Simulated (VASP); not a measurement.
# MgAl2C2 (P-3m1) in VASP: notebook, part 2 of 2

VASP 6.6.1.

### 3 Relaxation of cell and atoms, r2SCAN

This run uses another cell than the first one, of 11.60 Å³/atom.

POSCAR

```
MgAl2C2
1.0
    3.3906462000      0.0000000000      0.0000000000
   -1.6953231000      2.9363857000      0.0000000000
    0.0000000000      0.0000000000      5.8237160000
Mg Al C
1 2 2
Direct
    0.0000000000      0.0000000000      0.0000000000
    0.6666666700      0.3333333300      0.3500090000
    0.3333333300      0.6666666700      0.6499910000
    0.3333333300      0.6666666700      0.2700800000
    0.6666666700      0.3333333300      0.7299200000
```

INCAR.step1

```
PREC = Accurate ; ENCUT = 600
ISMEAR = 0 ; SIGMA = 0.01
LREAL = F ; LASPH = T
NELM = 80 ; GGA = PE
ALGO = Normal ; EDIFF = 1E-4
LWAVE = T ; LCHARG = F
```

INCAR.step2

```
PREC = Accurate ; ENCUT = 600
EDIFF = 1E-6 ; ISMEAR = 0
SIGMA = 0.01 ; LREAL = F
LASPH = T ; NELM = 80
ALGO = Normal ; ISIF = 3
LWAVE = F ; LCHARG = F
METAGGA = R2SCAN ; LMIXTAU = T
IBRION = 2 ; NSW = 80
EDIFFG = -0.005 ; ISTART = 1
```

KPOINTS

```
regular mesh
0
Gamma
  9 9 5
```

Potentials or basis: VASP PAW PBE potentials, release 64 (Mg, Al, C).

On the command line:

```
$ cat potpaw_PBE.64/Mg/POTCAR potpaw_PBE.64/Al/POTCAR potpaw_PBE.64/C/POTCAR > POTCAR
$ cp INCAR.step1 INCAR
$ mpirun -np 1 vasp_std > vasp.out
$ cp INCAR.step2 INCAR
$ mpirun -np 1 vasp_std > vasp.out
```

OUTCAR:

```text
PREC = Accurate
   ENCUT = 600
   EDIFF = 1E-6
   ISMEAR = 0
   LREAL = F
   LASPH = T
   NELM = 80
   ISIF = 3
   METAGGA = R2SCAN
   IBRION = 2
   NSW = 80
   EDIFFG = -0.005
   ISTART = 1

 ion  position               nearest neighbor table
   1  0.000  0.000  0.000-   4 2.51   5 2.51   4 2.51   5 2.51   5 2.51   4 2.51   2 2.83   3 2.83
                             3 2.83   2 2.83   3 2.83   2 2.83
   2  0.667  0.333  0.350-   4 2.01   4 2.01   4 2.01   5 2.21   3 2.62   3 2.62   3 2.62   1 2.83
                             1 2.83   1 2.83
   3  0.333  0.667  0.650-   5 2.01   5 2.01   5 2.01   4 2.21   2 2.62   2 2.62   2 2.62   1 2.83
                             1 2.83   1 2.83
   4  0.333  0.667  0.270-   2 2.01   2 2.01   2 2.01   3 2.21   1 2.51   1 2.51   1 2.51
   5  0.667  0.333  0.730-   3 2.01   3 2.01   3 2.01   2 2.21   1 2.51   1 2.51   1 2.51

  LATTYP: Found a hexagonal cell.
 ALAT       =     3.3906462000
 C/A-ratio  =     1.7175829197

  Lattice vectors:

 A1 = (   3.3906462000,   0.0000000000,   0.0000000000)
 A2 = (  -1.6953231000,   2.9363857000,   0.0000000000)
 A3 = (   0.0000000000,   0.0000000000,   5.8237160000)

Analysis of symmetry for initial positions (statically):
=====================================================================
 Subroutine PRICEL returns:
 Original cell was already a primitive cell.

 Routine SETGRP: Setting up the symmetry group for a
 hexagonal supercell.

 Subroutine GETGRP returns: Found 12 space group operations
 (whereof 12 operations were pure point group operations)
 out of a pool of 24 trial point group operations.

The static configuration has the point symmetry D_3d.

Analysis of symmetry for dynamics (positions and initial velocities):
=====================================================================
 Subroutine PRICEL returns:
 Original cell was already a primitive cell.

 Routine SETGRP: Setting up the symmetry group for a
 hexagonal supercell.

 Subroutine GETGRP returns: Found 12 space group operations
 (whereof 12 operations were pure point group operations)
 out of a pool of 24 trial point group operations.

The dynamic configuration has the point symmetry D_3d.

 Subroutine INISYM returns: Found 12 space group operations
 (whereof 12 operations are pure point group operations),
 and found     1 'primitive' translations

----------------------------------------------------------------------------------------

                                     Primitive cell

  volume of cell :      57.9823

  direct lattice vectors                    reciprocal lattice vectors
     3.390646200  0.000000000  0.000000000     0.294929032  0.170277358  0.000000000
    -1.695323100  2.936385700  0.000000000     0.000000000  0.340554717  0.000000000
     0.000000000  0.000000000  5.823716000     0.000000000  0.000000000  0.171711670

  length of vectors
     3.390646200  3.390646162  5.823716000     0.340554713  0.340554717  0.171711670

  position of ions in fractional coordinates (direct lattice)
     0.000000000  0.000000000  0.000000000
     0.666666670  0.333333330  0.350009000
     0.333333330  0.666666670  0.649991000
     0.333333330  0.666666670  0.270080000
     0.666666670  0.333333330  0.729920000

  ion indices of the primitive-cell ions
   primitive index   ion index
                 1           1
                 2           2
                 3           3
[... 68 lines left out ...]
   ISPIN  =      1    spin polarized calculation?
   LNONCOLLINEAR =      F non collinear calculations
   LSORBIT =      F    spin-orbit coupling
   LASPH  =      T    aspherical Exc in radial PAW
   ENCUT  =  600.0 eV  44.10 Ry    6.64 a.u.   6.77  6.77 11.63*2*pi/ulx,y,z
   NELM   =     80;   NELMIN=  2; NELMDL=  0     # of ELM steps
   EDIFF  = 0.1E-05   stopping-criterion for ELM
   LREAL  =      F    real-space projection
   EDIFFG = -.5E-02   stopping-criterion for IOM
   NSW    =     80    number of steps for IOM
   IBRION =      2    ionic relax: 0-MD 1-quasi-New 2-CG
   NFREE  =      1    steps in history (QN), initial steepest desc. (CG)
   ISIF   =      3    stress and relaxation
   ISYM   =      2    0-nonsym 1-usesym 2-fastsym
   POTIM  = 0.5000    time-step for ionic-motion
   TEBEG  =    0.0;   TEEND  =   0.0 temperature during run
   PSTRESS=    0.0 pullay stress
   NELECT =      16.0000    total number of electrons
   NUPDOWN=      -1.0000    fix difference up-down
   EMIN   =  10.00;   EMAX   =-10.00  energy-range for DOS
   EFERMI =   0.00;   METHOD = LEGACY
   ISMEAR =     0;   SIGMA  =   0.01  broadening in eV -4-tet -1-fermi 0-gaus
   EFERMI_NEDOS =   21; number of points for ismear=-14 and -15
   IALGO  =     38    algorithm
   IMIX   =      4    mixing-type and parameters
     AMIX     =   0.40;   BMIX     =  1.00
     AMIX_MAG =   1.60;   BMIX_MAG =  1.00
  volume/ion in A,a.u.               =      11.60        78.26
  Fermi-wavevector in a.u.,A,eV,Ry     =   1.065818  2.014103 15.455773  1.135967
  Thomas-Fermi vector in A             =   2.201382
   LORBIT       =      0    0 simple, 1 ext, 2 COOP (PROOUT), +10 PAW based schemes
   METAGGA = R2SCAN    functional components
   LHFCALC =     F    Hartree Fock is set to
   AEXX    =    0.0000 exact exchange contribution
   IVDW    =     0    specifies the selected vdW correction
   LEPSILON=     F    determine dielectric tensor
   LRPA    =     F    only Hartree local field effects (RPA)
 conjugate gradient relaxation of ions
 non-spin polarized calculation
 Gauss-broadening in eV      SIGMA  =   0.01
  energy-cutoff  :      600.00
  volume of cell :       57.98
 maximum number of plane-waves:      1955
 NGX is ok and might be reduce to    28
   NGX = 13   NGY = 13   NGZ = 23

--------------------------------------- Ionic step        1  -------------------------------------------

 number of electron      16.0000000 magnetization

 Free energy of the ion-electron system (eV)
  ---------------------------------------------------
  ext. energy  EPLUGINS =         0.00000000
  ---------------------------------------------------
  free energy    TOTEN  =       -38.52717733 eV

  energy without entropy =      -38.52717733  energy(sigma->0) =      -38.52717733

------------------------ aborting loop because EDIFF is reached ----------------------------------------

  FORCE on cell =-STRESS in cart. coord.  units (eV):
  Direction    XX          YY          ZZ          XY          YZ          ZX
  --------------------------------------------------------------------------------------
  -------------------------------------------------------------------------------------
  Total       -1.2370475     -1.2370475     -1.0855304      0.0000000     -0.0000000      0.0000000
  in kB      -34.1822931    -34.1822920    -29.9955478      0.0000000     -0.0000000      0.0000000
  external PRESSURE =     -32.7867109 kB  Pullay stress =       0.0000000 kB
[... 299 lines left out ...]
--------------------------------------- Ionic step        9  -------------------------------------------

 number of electron      16.0000000 magnetization

 Free energy of the ion-electron system (eV)
  ---------------------------------------------------
  ext. energy  EPLUGINS =         0.00000000
  ---------------------------------------------------
  free energy    TOTEN  =       -38.54027634 eV

  energy without entropy =      -38.54027634  energy(sigma->0) =      -38.54027634

 E-fermi :   6.8082     XC(G=0): -11.3072

 val. band max:        6.7106104147   @ k =   0.1111   0.0000   0.0000
 cond. band min:       8.9374081757   @ k =   0.4444  -0.0000   0.4000
 fundamental gap:      2.2267977610
 Fermi energy:         6.8082479231

 k-point     1 :       0.0000    0.0000    0.0000
  band No.  band energies     occupation
      1      -7.3176      2.00000
      2      -4.7216      2.00000
      3       0.0415      2.00000
      4       5.5617      2.00000
      5       5.5617      2.00000
      6       6.4984      2.00000
      7       6.5001      2.00000
      8       6.5001      2.00000
      9      10.6475      0.00000
     10      11.9014      0.00000
     11      13.9999      0.00000
     12      13.9999      0.00000
[... 331 lines left out ...]
 k-point    24 :      -0.1111    0.3333    0.2000
  band No.  band energies     occupation
      1      -6.0479      2.00000
      2      -4.1622      2.00000
      3       1.3542      2.00000
      4       2.3799      2.00000
      5       3.0835      2.00000
      6       4.2186      2.00000
      7       5.3936      2.00000
      8       6.1058      2.00000
      9      11.0440      0.00000
     10      11.9530      0.00000
     11      12.5250      0.00000
     12      13.4932      0.00000

 [... further k-points ...]

------------------------ aborting loop because EDIFF is reached ----------------------------------------

  FORCE on cell =-STRESS in cart. coord.  units (eV):
  Direction    XX          YY          ZZ          XY          YZ          ZX
  --------------------------------------------------------------------------------------
  -------------------------------------------------------------------------------------
  Total       -0.0165177     -0.0165177     -0.0014519      0.0000000     -0.0000000      0.0000000
  in kB       -0.4665064     -0.4665064     -0.0410054      0.0000000     -0.0000000      0.0000000
  external PRESSURE =      -0.3246728 kB  Pullay stress =       0.0000000 kB
[... 20 lines left out ...]
  FREE ENERGIE OF THE ION-ELECTRON SYSTEM (eV)
  ---------------------------------------------------
  free  energy   TOTEN  =       -38.5402763449 eV

  energy  without entropy=      -38.5402763449  energy(sigma->0) =      -38.54027634

 reached required accuracy - stopping structural energy minimisation
```

Wall time 5.6 min (1 thread of Intel Xeon Platinum 8559C (Emerald Rapids), shared host); peak memory 0.24 GiB.

Results:

```
Free energy                           : -38.5403 eV
Relaxed volume                        : 11.35 Å³/atom
Relaxed cell                          : a = 3.369 Å, b = 3.369 Å, c = 5.770 Å, α = 90.00°, β = 90.00°, γ = 120.00°
Space group after relaxing (to 0.1 Å) : P-3m1 (No. 164)
Energy gained by relaxing             : 2.6 meV/atom
Ionic steps                           : 9
Pressure after relaxing               : 0.0 GPa
Largest force after relaxing          : 0.004 eV/Å
Band gap on the k mesh                : 2.23 eV (least direct gap 3.48 eV)
```

Forces in eV/Å, atoms in the order of the input:
```
Mg   0.000  0.000  0.000
Al   0.000  0.000 -0.004
Al   0.000  0.000  0.004
C    0.000  0.000 -0.001
C    0.000  0.000  0.001
```

The path:
```tsv
step	energy change (eV)	largest force (eV/Å)	pressure (GPa)	volume (Å³)
1	0.0000	0.0942	-3.28	57.98
2	-0.0066	0.1273	2.31	56.01
3	-0.0126	0.0353	-0.07	56.81
4	-0.0126	0.0364	0.00	56.78
5	-0.0130	0.0150	0.03	56.73
6	-0.0131	0.0092	0.03	56.72
7	-0.0131	0.0110	0.03	56.71
8	-0.0131	0.0121	0.03	56.71
9	-0.0131	0.0039	-0.03	56.73
```

Final structure:
```yaml
crystal:
  lattice:
    - [3.36925, 0.00000, 0.00000]
    - [-1.68462, 2.91785, 0.00000]
    - [0.00000, 0.00000, 5.77041]
  atoms:
    - { symbol: Mg, position: [0.00000, 0.00000, 0.00000] }
    - { symbol: Al, position: [0.66667, 0.33333, 0.35056] }
    - { symbol: Al, position: [0.33333, 0.66667, 0.64944] }
    - { symbol: C, position: [0.33333, 0.66667, 0.27013] }
    - { symbol: C, position: [0.66667, 0.33333, 0.72987] }
```

Caveat: the PAW data sets were made with another functional, which shifts forces and pressure a little. A k mesh can miss the band edges.
